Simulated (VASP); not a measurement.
# LiRh (P-6m2) in VASP: further runs, part 2 of 2

VASP 6.6.1. Earlier steps stand in the parts before.

### 4 Single point, PBEsol (strain along c alone, the other axes held: +2.0 %)

File INCAR:

```
ALGO = Normal ; EDIFF = 1E-6
ENCUT = 520 ; GGA = PS
ISIF = 2 ; ISMEAR = 0
LASPH = T ; LCHARG = F
LREAL = F ; LWAVE = F
NBANDS = 16 ; NELM = 60
PREC = Accurate ; SIGMA = 0.1
```

File KPOINTS:

```
k-points
0
Gamma
  18 18 10
```

File POSCAR:

```
LiRh
1.0
    2.6256574511      0.0000000000      0.0000000000
   -1.3128287255      2.2738860542      0.0000000000
    0.0000000000      0.0000000000      4.4125159306
Li Rh
1 1
Direct
    0.0000000000      0.0000000000      0.5000000000
    0.6666666667      0.3333333333      0.0000000000
```

Potentials or basis: VASP PAW PBE potentials, release 64 (Li_sv, Rh_pv).

Command:

```bash
> cat potpaw_PBE.64/Li_sv/POTCAR potpaw_PBE.64/Rh_pv/POTCAR > POTCAR
> mpirun -np 1 vasp_std > vasp.out
```

OUTCAR:

```text
EDIFF = 1E-6
   ENCUT = 520
   GGA = PS
   ISIF = 2
   ISMEAR = 0
   LASPH = T
   LREAL = F
   NELM = 60
   PREC = Accurate

 ion  position               nearest neighbor table
   1  0.000  0.000  0.500-   2 2.68   2 2.68   2 2.68   2 2.68   2 2.68   2 2.68
   2  0.667  0.333  0.000-   1 2.68   1 2.68   1 2.68   1 2.68   1 2.68   1 2.68

  LATTYP: Found a hexagonal cell.
 ALAT       =     2.6256574511
 C/A-ratio  =     1.6805375464

  Lattice vectors:

 A1 = (   2.6256574511,   0.0000000000,   0.0000000000)
 A2 = (  -1.3128287255,   2.2738860542,   0.0000000000)
 A3 = (   0.0000000000,   0.0000000000,   4.4125159306)

Analysis of symmetry for initial positions (statically):
=====================================================================
 Subroutine PRICEL returns:
 Original cell was already a primitive cell.

 Routine SETGRP: Setting up the symmetry group for a
 hexagonal supercell.

[... 156 lines left out ...]

 number of electron      18.0000003 magnetization

 Free energy of the ion-electron system (eV)
  ---------------------------------------------------
  ext. energy  EPLUGINS =         0.00000000
  ---------------------------------------------------
  free energy    TOTEN  =       -10.37493259 eV

  energy without entropy =      -10.36886118  energy(sigma->0) =      -10.37189688

 E-fermi :   6.6002     XC(G=0): -11.4039

 val. band max:        6.5985965303   @ k =   0.1111   0.1111   0.0000
 cond. band min:       6.6064292846   @ k =   0.1667   0.0556   0.1000
 fundamental gap:      0.0078327543
 Fermi energy:         6.6002067870

 k-point     1 :       0.0000    0.0000    0.0000
  band No.  band energies     occupation
      1     -39.1197      2.00000
      2     -39.0806      2.00000
      3     -39.0806      2.00000
      4     -38.0786      2.00000
      5       0.5204      2.00000
      6       2.8696      2.00000
[... 433 lines left out ...]
      3     -39.0162      2.00000
      4     -38.0074      2.00000
      5       2.0088      2.00000
      6       3.0956      2.00000
[... 8 lines left out ...]
     15      19.4034      0.00000
     16      21.8219      0.00000

 [... further k-points ...]
[... 5 lines left out ...]
  --------------------------------------------------------------------------------------
  -------------------------------------------------------------------------------------
  Total       -0.0898102     -0.0898102     -0.5863886     -0.0000000      0.0000000     -0.0000000
  in kB       -5.4618910     -5.4618910    -35.6617836     -0.0000000      0.0000000     -0.0000000
  external PRESSURE =     -15.5285219 kB  Pullay stress =       0.0000000 kB

 VOLUME and BASIS-vectors are now :
 -----------------------------------------------------------------------------
  energy-cutoff  :      520.00
  volume of cell :       26.34
      direct lattice vectors                 reciprocal lattice vectors
     2.625657451  0.000000000  0.000000000     0.380856992  0.219887887  0.000000000
    -1.312828725  2.273886054  0.000000000     0.000000000  0.439775774  0.000000000
     0.000000000  0.000000000  4.412515931     0.000000000  0.000000000  0.226628077

 POSITION                                       TOTAL-FORCE (eV/Angst)
 -----------------------------------------------------------------------------------
      0.00000      0.00000      2.20626         0.000000     -0.000000      0.000000
      1.31283      0.75796      0.00000         0.000000      0.000000      0.000000
 -----------------------------------------------------------------------------------
    total drift:                                0.000000     -0.000000      0.000000

  FREE ENERGIE OF THE ION-ELECTRON SYSTEM (eV)
  ---------------------------------------------------
  free  energy   TOTEN  =       -10.3749325877 eV

  energy  without entropy=      -10.3688611784  energy(sigma->0) =      -10.37189688
```

Wall time 40 s (1 thread of Intel Xeon Platinum 8488C (Sapphire Rapids), shared host); peak memory 0.21 GiB.

What came out:

| Item | Value |
| --- | --- |
| Free energy | -10.3749 eV |
| Band gap on the k mesh | zero (band 9 reaches 8.22 eV, above the bottom of band 10 at 6.35 eV) |

Levels at points of the mesh, in eV from the Fermi level:
```csv
k point,band 7,band 8,band 9,band 10,band 11,band 12
"(0.00, 0.00, 0.00)",-2.17,-2.17,0.31,0.31,0.45,7.17
"(0.50, 0.00, 0.00)",-1.97,-0.43,1.57,1.62,4.87,7.88
"(0.00, 0.00, 0.50)",-2.16,-2.16,-2.15,0.28,0.28,11.57
"(0.50, 0.00, 0.50)",-0.77,-0.50,1.62,1.74,2.40,8.46
```

Caveat: the cell differs from its parent crystal (strain along c alone, the other axes held: +2.0 %); the cutoff is under 1.25 times the usual one of these potentials, so pressure, stress and relaxed cells hold a basis-set (Pulay) error; the PAW data sets were made with another functional, which shifts forces and pressure a little.

### 5 Single point, PBEsol (strain along c alone, the other axes held: +4.0 %)

File INCAR:

```
PREC = Accurate ; ENCUT = 520
EDIFF = 1E-6 ; ISMEAR = 0
SIGMA = 0.1 ; LREAL = False
LASPH = True ; NELM = 100
ALGO = Normal ; ISIF = 2
LWAVE = False ; LCHARG = False
GGA = PS ; NBANDS = 16
```

File KPOINTS:

```
Automatic mesh
0
Gamma
  18 18 10
```

Edit POSCAR of step 4 so:

```diff
@@ -4,3 +4,3 @@
    -1.3128287255      2.2738860542      0.0000000000
-    0.0000000000      0.0000000000      4.4125159306
+    0.0000000000      0.0000000000      4.4990358508
 Li Rh
```

Command:

```bash
> cat potpaw_PBE.64/Li_sv/POTCAR potpaw_PBE.64/Rh_pv/POTCAR > POTCAR
> mpirun -np 1 vasp_std > vasp.out
```

Run time: 40 s. Hardware: 1 thread of Intel Xeon Platinum 8488C (Sapphire Rapids), shared host; peak memory 0.21 GiB.

Results (log left out):

* Free energy: -10.3587 eV
* Band gap on the k mesh: zero (band 9 reaches 8.06 eV, above the bottom of band 10 at 6.21 eV)

Levels at points of the mesh, in eV from the Fermi level:
| k point | band 7 | band 8 | band 9 | band 10 | band 11 | band 12 |
| --- | --- | --- | --- | --- | --- | --- |
| (0.00, 0.00, 0.00) | -2.17 | -2.17 | 0.26 | 0.30 | 0.30 | 6.70 |
| (0.50, 0.00, 0.00) | -1.91 | -0.43 | 1.56 | 1.61 | 4.72 | 7.67 |
| (0.00, 0.00, 0.50) | -2.24 | -2.17 | -2.17 | 0.28 | 0.28 | 11.07 |
| (0.50, 0.00, 0.50) | -0.80 | -0.49 | 1.61 | 1.68 | 2.39 | 8.25 |

Caveat: the cell differs from its parent crystal (strain along c alone, the other axes held: +4.0 %); the cutoff is under 1.25 times the usual one of these potentials, so pressure, stress and relaxed cells hold a basis-set (Pulay) error; the PAW data sets were made with another functional, which shifts forces and pressure a little.

### 6 Single point, PBEsol (strain along c alone, the other axes held: +6.0 %)

File INCAR:

```
PREC     = Accurate       # precision mode
ENCUT    = 520            # plane-wave cutoff, eV
EDIFF    = 1E-7           # SCF threshold, eV
ISMEAR   = 0              # smearing method
SIGMA    = 0.1            # smearing width, eV
LREAL    = False          # projectors in reciprocal space
LASPH    = True           # aspherical terms in the spheres
NELM     = 60             # most SCF steps
ALGO     = Fast           # electronic algorithm
ISIF     = 2              # what is computed and relaxed
LWAVE    = False          # write WAVECAR
LCHARG   = True           # write CHGCAR
GGA      = PS             # functional
LELF     = True           # ELF
LVHAR    = True         
NBANDS   = 16             # bands
```

KPOINTS is that of step 5.

Edit POSCAR of step 5 so:

```diff
@@ -4,3 +4,3 @@
    -1.3128287255      2.2738860542      0.0000000000
-    0.0000000000      0.0000000000      4.4990358508
+    0.0000000000      0.0000000000      4.5855557710
 Li Rh
```

Potentials or basis: VASP PAW PBE potentials, release 64 (Li_sv, Rh_pv).

Command:

```bash
> cat potpaw_PBE.64/Li_sv/POTCAR potpaw_PBE.64/Rh_pv/POTCAR > POTCAR
> mpirun -np 1 vasp_std > vasp.out
```

It took 87 s on 1 thread of Intel Xeon Platinum 8488C (Sapphire Rapids), shared host; peak memory 0.21 GiB.

The run converged. Its results:

* Free energy: -10.3325 eV
* Band gap on the k mesh: zero (band 9 reaches 7.92 eV, above the bottom of band 10 at 6.08 eV)

Levels at points of the mesh, in eV from the Fermi level:
| k point | band 7 | band 8 | band 9 | band 10 | band 11 | band 12 |
| --- | --- | --- | --- | --- | --- | --- |
| (0.00, 0.00, 0.00) | -2.18 | -2.18 | 0.08 | 0.30 | 0.30 | 6.26 |
| (0.50, 0.00, 0.00) | -1.86 | -0.43 | 1.56 | 1.60 | 4.58 | 7.49 |
| (0.00, 0.00, 0.50) | -2.32 | -2.17 | -2.17 | 0.28 | 0.28 | 10.59 |
| (0.50, 0.00, 0.50) | -0.83 | -0.48 | 1.60 | 1.62 | 2.38 | 8.03 |

Caveat: the cell differs from its parent crystal (strain along c alone, the other axes held: +6.0 %); the cutoff is under 1.25 times the usual one of these potentials, so pressure, stress and relaxed cells hold a basis-set (Pulay) error; the PAW data sets were made with another functional, which shifts forces and pressure a little.

### 7 Overview

| cell | gap on the mesh (eV) |
| --- | --- |
| a = 2.626, b = 2.626, c = 4.153 Å, angles 90.0, 90.0, 120.0°, 2 atoms | none |
| a = 2.626, b = 2.626, c = 4.239 Å, angles 90.0, 90.0, 120.0°, 2 atoms | none |
| a = 2.626, b = 2.626, c = 4.413 Å, angles 90.0, 90.0, 120.0°, 2 atoms | none |
| a = 2.626, b = 2.626, c = 4.499 Å, angles 90.0, 90.0, 120.0°, 2 atoms | none |
| a = 2.626, b = 2.626, c = 4.586 Å, angles 90.0, 90.0, 120.0°, 2 atoms | none |

Alike in all rows: task single point; level PBEsol; potentials or basis VASP PAW PBE potentials, release 64 (Li_sv, Rh_pv); no spin polarisation; k mesh 18 × 18 × 10; cutoff (eV) 520; smearing gaussian 0.1 eV.

Caveats: the cutoff is under 1.25 times the usual one of these potentials, so pressure, stress and relaxed cells hold a basis-set (Pulay) error; the PAW data sets were made with another functional, which shifts forces and pressure a little.

Absolute energies hang on the potentials; compare differences alone.
